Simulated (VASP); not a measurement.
# Hf6MgO16 (a cell with a defect) in VASP: notebook

The runs below take Hf6MgO16 (a cell with a defect) through single point, with PBE.

Everything below comes from runs of VASP 6.6.1. Logs are shortened: lines on timing, memory, paths and dates and some standing lists are left out, and cuts for length are marked.

## 1. The cell of the first run

The cell holds a defect, 23 atoms: a = 7.191 Å, b = 7.351 Å, c = 7.329 Å, α = 58.66°, β = 60.82°, γ = 60.51°.

## 2. Single point, PBE

Contents of INCAR:

```
SYSTEM = Hf6MgO16
ALGO     = Normal         ! electronic algorithm
EDIFF    = 1E-6           ! SCF threshold, eV
ENCUT    = 520            ! plane-wave cutoff, eV
GGA      = PE             ! functional
GGA_COMPAT= .False.      
ISIF     = 2              ! what is computed and relaxed
ISMEAR   = -1             ! smearing method
LASPH    = .True.         ! aspherical terms in the spheres
LCHARG   = .False.        ! write CHGCAR
LREAL    = .False.        ! projectors in reciprocal space
LWAVE    = .False.        ! write WAVECAR
NBANDS   = 96             ! bands
NELECT   = 164.0        
NELM     = 120            ! most SCF steps
PREC     = Accurate       ! precision mode
SIGMA    = 0.01           ! smearing width, eV
```

Contents of KPOINTS:

```
k-points
0
Gamma
  1 1 1
  0 0 0
```

Contents of POSCAR:

```
Hf6MgO16
1.0
    0.0000000000      5.0690718900      5.1011025500
    5.2936327600      0.0000000000      5.1011025500
    5.2936327600      5.0690718900      0.0000000000
Hf Mg O
6 1 16
Direct
    0.2419229150      0.0225624559      0.0108357808
    0.7844775078      0.9949658402      0.4690225684
    0.2288726109      0.0327235807      0.4907849673
    0.7133643073      0.5369177518      0.0038900696
    0.2346351123      0.4959516508      0.4829084695
    0.7763807823      0.9901724112      0.9533356609
    0.2992262970      0.4596745411      0.9894573402
   -0.0201581839      0.2780412567      0.1108670967
    0.5311509784      0.8945823663      0.5120926597
    0.3374453544      0.4093651562      0.7305767841
    0.9206531648      0.9314950537      0.1738742202
    0.1640320997      0.3742864252      0.3281587894
    0.5891929828      0.9244758612      0.8210730688
    0.3625885647      0.6706580616      0.1171353478
    0.8630167805      0.1298601417      0.6058321846
    0.1490526790      0.8493105082      0.4026116218
    0.6446244230      0.3266640292      0.9483715288
    0.4016386164      0.0815396721      0.1355620899
    0.8967903487      0.6150010581      0.6704997140
    0.1661421867      0.1716132266      0.7226205094
    0.7323942944      0.6830334351      0.1601310235
    0.1167899541      0.7902955151      0.8330634124
    0.5658150576      0.2994353381      0.3661078077
```

Potentials or basis: VASP PAW PBE potentials, release 64 (Hf_pv, Mg, O).

The run is started by

```console
> cat potpaw_PBE.64/Hf_pv/POTCAR potpaw_PBE.64/Mg/POTCAR potpaw_PBE.64/O/POTCAR > POTCAR
> mpirun -np 1 vasp_gam > vasp.out
```

OUTCAR:

```text
SYSTEM = Hf6MgO16
   EDIFF = 1E-6
   ENCUT = 520
   GGA = PE
   ISIF = 2
   ISMEAR = -1
   LASPH = .True.
   LREAL = .False.
   NELECT = 164.0
   NELM = 120
   PREC = Accurate

 ion  position               nearest neighbor table
   1  0.242  0.023  0.011-  20 2.02   8 2.05  18 2.07  14 2.10  13 2.14  11 2.28  16 2.34  10 2.69
                             7 3.35   2 3.36   3 3.51   4 3.51   6 3.55   5 3.61   5 3.62   6 3.70
   2  0.784  0.995  0.469-  23 2.00  11 2.10  15 2.11   9 2.12  13 2.17  16 2.19  19 2.30   8 2.61
                             1 3.36   3 3.43   5 3.49   6 3.50   4 3.60   4 3.65   3 3.79   6 3.83
   3  0.229  0.033  0.491-   9 1.94  12 2.05  16 2.14  20 2.18  15 2.18  18 2.18  22 2.22   6 3.36
                             7 3.37   5 3.40   2 3.43   1 3.51   2 3.79   1 3.82
   4  0.713  0.537  0.004-  21 2.02  19 2.05   8 2.06  14 2.09  17 2.10  13 2.32  23 2.34   7 3.35
                             6 3.39   1 3.51   5 3.52   2 3.60   2 3.65   1 3.82   5 3.85
   5  0.235  0.496  0.483-  10 1.97  23 2.10  12 2.10  19 2.11  16 2.16  14 2.20  20 2.23   3 3.40
                             2 3.49   4 3.52   7 3.55   1 3.61   1 3.62   4 3.85   2 3.86
   6  0.776  0.990  0.953-  21 2.04  15 2.07  11 2.08  22 2.15  17 2.16  18 2.27  13 2.32   3 3.36
                             4 3.39   7 3.49   2 3.50   1 3.55   1 3.70   2 3.83
   7  0.299  0.460  0.989-  10 1.98  12 2.03  22 2.09  17 2.10  18 2.25  14 2.47   8 2.76   1 3.35
                             4 3.35   3 3.37   6 3.49   5 3.55
   8  0.980  0.278  0.111-   1 2.05   4 2.06   2 2.61   7 2.76
   9  0.531  0.895  0.512-   3 1.94   2 2.12
  10  0.337  0.409  0.731-   5 1.97   7 1.98   1 2.69
  11  0.921  0.931  0.174-   6 2.08   2 2.10   1 2.28
  12  0.164  0.374  0.328-   7 2.03   3 2.05   5 2.10
  13  0.589  0.924  0.821-   1 2.14   2 2.17   6 2.32   4 2.32
  14  0.363  0.671  0.117-   4 2.09   1 2.10   5 2.20   7 2.47
  15  0.863  0.130  0.606-   6 2.07   2 2.11   3 2.18
  16  0.149  0.849  0.403-   3 2.14   5 2.16   2 2.19   1 2.34
  17  0.645  0.327  0.948-   4 2.10   7 2.10   6 2.16
  18  0.402  0.082  0.136-   1 2.07   3 2.18   7 2.25   6 2.27
  19  0.897  0.615  0.670-   4 2.05   5 2.11   2 2.30
  20  0.166  0.172  0.723-   1 2.02   3 2.18   5 2.23
  21  0.732  0.683  0.160-   4 2.02   6 2.04
  22  0.117  0.790  0.833-   7 2.09   6 2.15   3 2.22
  23  0.566  0.299  0.366-   2 2.00   5 2.10   4 2.34

  LATTYP: Found a face centered orthorhombic cell.
 ALAT       =    10.1381437800
 B/A-ratio  =     1.0063188411
 C/A-ratio  =     1.0443001944

  Lattice vectors:

 A1 = (  -5.2936327600,   0.0000000000,  -5.1011025500)
 A2 = (  -5.2936327600,   5.0690718900,   0.0000000000)
 A3 = (   0.0000000000,   5.0690718900,  -5.1011025500)

Analysis of symmetry for initial positions (statically):
=====================================================================
 Subroutine PRICEL returns:
 Original cell was already a primitive cell.

[... 151 lines left out ...]
   NUPDOWN=      -1.0000    fix difference up-down
   EMIN   =  10.00;   EMAX   =-10.00  energy-range for DOS
   EFERMI =   0.00;   METHOD = LEGACY
   ISMEAR =    -1;   SIGMA  =   0.01  broadening in eV -4-tet -1-fermi 0-gaus
   EFERMI_NEDOS =   21; number of points for ismear=-14 and -15
   IALGO  =     38    algorithm
   IMIX   =      4    mixing-type and parameters
     AMIX     =   0.40;   BMIX     =  1.00
     AMIX_MAG =   1.60;   BMIX_MAG =  1.00
  volume/ion in A,a.u.               =      11.90        80.32
  Fermi-wavevector in a.u.,A,eV,Ry     =   1.380058  2.607931 25.913114  1.904560
  Thomas-Fermi vector in A             =   2.504970
   LORBIT       =      0    0 simple, 1 ext, 2 COOP (PROOUT), +10 PAW based schemes
   GGA     = PE    functional components
   LHFCALC =     F    Hartree Fock is set to
   AEXX    =    0.0000 exact exchange contribution
   IVDW    =     0    specifies the selected vdW correction
   LEPSILON=     F    determine dielectric tensor
   LRPA    =     F    only Hartree local field effects (RPA)
 non-spin polarized calculation
  energy-cutoff  :      520.00
  volume of cell :      273.76
 maximum number of plane-waves:      3694
 NGX is ok and might be reduce to    54
   NGX = 27   NGY = 27   NGZ = 27

 number of electron     163.9999993 magnetization

 Free energy of the ion-electron system (eV)
  ---------------------------------------------------
  ext. energy  EPLUGINS =         0.00000000
  ---------------------------------------------------
  free energy    TOTEN  =      -188.11054348 eV

  energy without entropy =     -188.11054348  energy(sigma->0) =     -188.11054348

 E-fermi :   2.9700     XC(G=0): -11.1262

 val. band max:        2.6339591975   @ k =   0.0000   0.0000   0.0000
 cond. band min:       6.9002957890   @ k =   0.0000   0.0000   0.0000
 fundamental gap:      4.2663365915
 Fermi energy:         2.9699856765

 k-point     1 :       0.0000    0.0000    0.0000
  band No.  band energies     occupation
      1     -27.5246      2.00000
      2     -27.5050      2.00000
      3     -27.4285      2.00000
      4     -27.4121      2.00000
      5     -27.3783      2.00000
      6     -27.2585      2.00000
[... 86 lines left out ...]
     93       8.4458      0.00000
     94       8.6114      0.00000
 [bands above 94 left out]

------------------------ aborting loop because EDIFF is reached ----------------------------------------

  FORCE on cell =-STRESS in cart. coord.  units (eV):
  Direction    XX          YY          ZZ          XY          YZ          ZX
  --------------------------------------------------------------------------------------
  -------------------------------------------------------------------------------------
  Total       48.4634095     43.3577209     50.1192370      1.1229087      5.0322108      0.0811397
  in kB      283.6274344    253.7468842    293.3180055      6.5717150     29.4505289      0.4748623
  external PRESSURE =     276.8974414 kB  Pullay stress =       0.0000000 kB

 VOLUME and BASIS-vectors are now :
 -----------------------------------------------------------------------------
  energy-cutoff  :      520.00
  volume of cell :      273.76
      direct lattice vectors                 reciprocal lattice vectors
     0.000000000  5.069071890  5.101102550    -0.094453095  0.098637386  0.098018026
     5.293632760  0.000000000  5.101102550     0.094453095 -0.098637386  0.098018026
     5.293632760  5.069071890  0.000000000     0.094453095  0.098637386 -0.098018026

 POSITION                                       TOTAL-FORCE (eV/Angst)
 -----------------------------------------------------------------------------------
      0.17680      1.28125      1.34917         0.032593      0.025344      0.003528
      7.74982      6.35408      9.07712        -0.000714      0.001301     -0.018824
      2.77126      3.64800      1.33443         0.046174     -0.008634     -0.007439
      2.86284      3.63581      6.37782         0.023802      0.006874     -0.043374
      5.18173      3.63728      3.72680        -0.043848      0.027565     -0.043447
     10.28822      8.76806      9.01137        -0.036533      0.010398     -0.029056
[... 15 lines left out ...]
      8.59347      4.81487      4.62714         0.065783     -0.097213      0.041018
      3.52314      4.72398      4.41373         0.003538      0.016717     -0.010519
 -----------------------------------------------------------------------------------
    total drift:                               -0.000620     -0.000335     -0.000189

  FREE ENERGIE OF THE ION-ELECTRON SYSTEM (eV)
  ---------------------------------------------------
  free  energy   TOTEN  =      -188.1105434831 eV

  energy  without entropy=     -188.1105434831  energy(sigma->0) =     -188.11054348
```

stdout:

```text
POSCAR found type information on POSCAR HfMgO
 POSCAR found :  3 types and      23 ions
 scaLAPACK will be used
 -----------------------------------------------------------------------------
|                                                                             |
|                                                                             |
|     You have a (more or less) 'large supercell' and for larger cells it     |
|     might be more efficient to use real-space projection operators.         |
|     Therefore, try LREAL= Auto in the INCAR file.                           |
|     Mind: For very accurate calculation, you might also keep the            |
|     reciprocal projection scheme (i.e. LREAL=.FALSE.).                      |
|                                                                             |
 -----------------------------------------------------------------------------

 LDA part: xc-table for (Slater+PW92), standard interpolation
 POSCAR, INCAR and KPOINTS ok, starting setup
 FFT: planning ... GRIDC
 FFT: planning ... GRID_SOFT
 FFT: planning ... GRID
 WAVECAR not read
 entering main loop
 the old and the new charge density differ
 old charge density:   158.00000 new  164.00000
    0.143E+02
```

Run time: 75 s. Hardware: 1 thread of Intel Xeon Platinum 8259CL at 2.50GHz (Skylake/Cascade Lake), shared host; peak memory 0.4 GiB.

Results:

```
Free energy   : -188.1105 eV
Largest force : 0.147 eV/Å
```

Forces in eV/Å, atoms in the order of the input:
```
Hf   0.033  0.025  0.004
Hf  -0.001  0.001 -0.019
Hf   0.046 -0.009 -0.007
Hf   0.024  0.007 -0.043
Hf  -0.044  0.028 -0.043
Hf  -0.037  0.010 -0.029
Mg  -0.001  0.012 -0.008
O   -0.074 -0.049 -0.032
O    0.067 -0.075  0.036
O   -0.044 -0.123 -0.019
O    0.055 -0.026  0.023
O    0.018  0.120 -0.003
O    0.002  0.016  0.007
O    0.046  0.062  0.062
O   -0.091  0.083 -0.063
O    0.033 -0.028 -0.013
O    0.003  0.066  0.034
O   -0.035 -0.008 -0.053
O    0.028  0.035  0.050
O   -0.028  0.050  0.031
O   -0.070 -0.116  0.057
O    0.066 -0.097  0.041
O    0.004  0.017 -0.011
```

Caveat: the k points lie up to 1.06 Å⁻¹ apart, too coarse for converged energies, forces and pressures; the cell carries a net charge on a neutralising background, which shifts energy and pressure; the cell is charged against a uniform background, so pressure and absolute levels hang on convention; spin-orbit coupling is left out, which moves the levels of the heavy elements.

## 3. Single point, PBE

Contents of INCAR:

```
SYSTEM = Hf6MgO16
  PREC = Accurate
  ENCUT = 520
  EDIFF = 1E-6
  ISMEAR = -1
  SIGMA = 0.01
  LREAL = .False.
  LASPH = .True.
  NELM = 120
  ALGO = Normal
  ISIF = 2
  LWAVE = .False.
  LCHARG = .False.
  GGA = PE
  NBANDS = 96
  NELECT = 164.0
  GGA_COMPAT = .False.
```

Contents of KPOINTS:

```
regular mesh
0
Gamma
  1 1 1
  0 0 0
```

Contents of POSCAR:

```
Hf6MgO16
1.0
    0.0000000000      5.0690718900      5.1011025500
    5.2936327600      0.0000000000      5.1011025500
    5.2936327600      5.0690718900      0.0000000000
Hf Mg O
6 1 16
Direct
    0.2533398828      0.0187173806      0.0150299548
    0.7871417229      0.9829846197      0.4732231207
    0.2232680685      0.0476759062      0.4833796331
    0.7299146668      0.5270814311      0.0076789364
    0.2404000211      0.4960131294      0.4720396677
    0.7733413602      0.9957514803      0.9463683202
    0.3822581013      0.5651076794      0.8502205724
   -0.0158808030      0.2672476374      0.1115342107
    0.5120402888      0.8403953724      0.5632261739
    0.3575879232      0.4240497641      0.7049989008
    0.9055343829      0.9249271513      0.1827843704
    0.1525238896      0.3804842147      0.3366475117
    0.5926916004      0.9344208079      0.8178928528
    0.3716618420      0.6686893268      0.0971801968
    0.8679353648      0.1330645072      0.5893953182
    0.1525109731      0.8499862223      0.3907945983
    0.6622534533      0.3291943661      0.9258126019
    0.4127568960      0.0714378395      0.1445117838
    0.9067037167      0.6164579770      0.6744103755
    0.1796641646      0.1682988458      0.7236714162
    0.7276250947      0.6789453339      0.1630722752
    0.0989232916      0.8053704282      0.8251036510
    0.5638923790      0.2806838587      0.3598210939
```

Potentials or basis: VASP PAW PBE potentials, release 64 (Hf_pv, Mg, O).

The run is started by

```console
> cat potpaw_PBE.64/Hf_pv/POTCAR potpaw_PBE.64/Mg/POTCAR potpaw_PBE.64/O/POTCAR > POTCAR
> mpirun -np 1 vasp_gam > vasp.out
```

OUTCAR:

```text
SYSTEM = Hf6MgO16
   PREC = Accurate
   ENCUT = 520
   EDIFF = 1E-6
   ISMEAR = -1
   LREAL = .False.
   LASPH = .True.
   NELM = 120
   ISIF = 2
   GGA = PE
   NELECT = 164.0

 ion  position               nearest neighbor table
   1  0.253  0.019  0.015-   8 2.03  20 2.03  18 2.06  13 2.11  14 2.11  16 2.24  11 2.46  10 2.85
                             2 3.40   3 3.44   6 3.45   4 3.56   5 3.56   7 3.67   5 3.70   4 3.78
   2  0.787  0.983  0.473-  23 2.00  11 2.06  15 2.09  13 2.14  16 2.18  19 2.24   9 2.34   8 2.63
                             1 3.40   3 3.44   5 3.46   6 3.47   4 3.59   4 3.66   3 3.81   6 3.86
   3  0.223  0.048  0.483-  12 1.99   9 2.03  15 2.13  18 2.13  20 2.19  16 2.22  22 2.23   7 3.19
                             5 3.32   6 3.36   2 3.44   1 3.44   2 3.81
[... 341 lines left out ...]
  external PRESSURE =     280.8492753 kB  Pullay stress =       0.0000000 kB

 VOLUME and BASIS-vectors are now :
 -----------------------------------------------------------------------------
  energy-cutoff  :      520.00
  volume of cell :      273.76
      direct lattice vectors                 reciprocal lattice vectors
     0.000000000  5.069071890  5.101102550    -0.094453095  0.098637386  0.098018026
     5.293632760  0.000000000  5.101102550     0.094453095 -0.098637386  0.098018026
     5.293632760  5.069071890  0.000000000     0.094453095  0.098637386 -0.098018026

 POSITION                                       TOTAL-FORCE (eV/Angst)
 -----------------------------------------------------------------------------------
      0.17865      1.36039      1.38779         0.033805      0.049638      0.033864
      7.70863      6.38888      9.02960         0.003837      0.031123      0.045234
      2.81121      3.58205      1.38211         0.042123     -0.014082     -0.020997
      2.83083      3.73892      6.41207        -0.013155      0.012816     -0.035262
      5.12452      3.61141      3.75652        -0.041421      0.031303     -0.043107
     10.28087      8.71733      9.02432        -0.044888      0.034847     -0.039876
[... 15 lines left out ...]
      8.63113      4.68396      4.61290         0.073882     -0.101625      0.027996
      3.39060      4.68237      4.30827         0.032330      0.012737     -0.007413
 -----------------------------------------------------------------------------------
    total drift:                               -0.000069      0.000637      0.000234

  FREE ENERGIE OF THE ION-ELECTRON SYSTEM (eV)
  ---------------------------------------------------
  free  energy   TOTEN  =      -187.5230703958 eV

  energy  without entropy=     -187.5230703958  energy(sigma->0) =     -187.52307040
```

Wall time 75 s (1 thread of Intel Xeon Platinum 8259CL at 2.50GHz (Skylake/Cascade Lake), shared host); peak memory 0.41 GiB.

Results:

```
Free energy   : -187.5231 eV
Largest force : 0.150 eV/Å
```

Forces in eV/Å, atoms in the order of the input:
```
Hf   0.034  0.050  0.034
Hf   0.004  0.031  0.045
Hf   0.042 -0.014 -0.021
Hf  -0.013  0.013 -0.035
Hf  -0.041  0.031 -0.043
Hf  -0.045  0.035 -0.040
Mg  -0.002 -0.005  0.042
O   -0.064 -0.050 -0.033
O    0.055 -0.073  0.008
O   -0.056 -0.119 -0.035
O    0.060 -0.052 -0.002
O    0.039  0.125  0.005
O    0.025  0.013  0.012
O    0.041  0.051  0.066
O   -0.077  0.082 -0.063
O   -0.006 -0.040 -0.021
O   -0.002  0.075  0.019
O   -0.024 -0.003 -0.058
O    0.044  0.008  0.035
O   -0.032  0.043  0.015
O   -0.088 -0.111  0.050
O    0.074 -0.102  0.028
O    0.032  0.013 -0.007
```

Caveat: the k points lie up to 1.06 Å⁻¹ apart, too coarse for converged energies, forces and pressures; the cell carries a net charge on a neutralising background, which shifts energy and pressure; the cell is charged against a uniform background, so pressure and absolute levels hang on convention; spin-orbit coupling is left out, which moves the levels of the heavy elements.

[end of part 1 of 2]
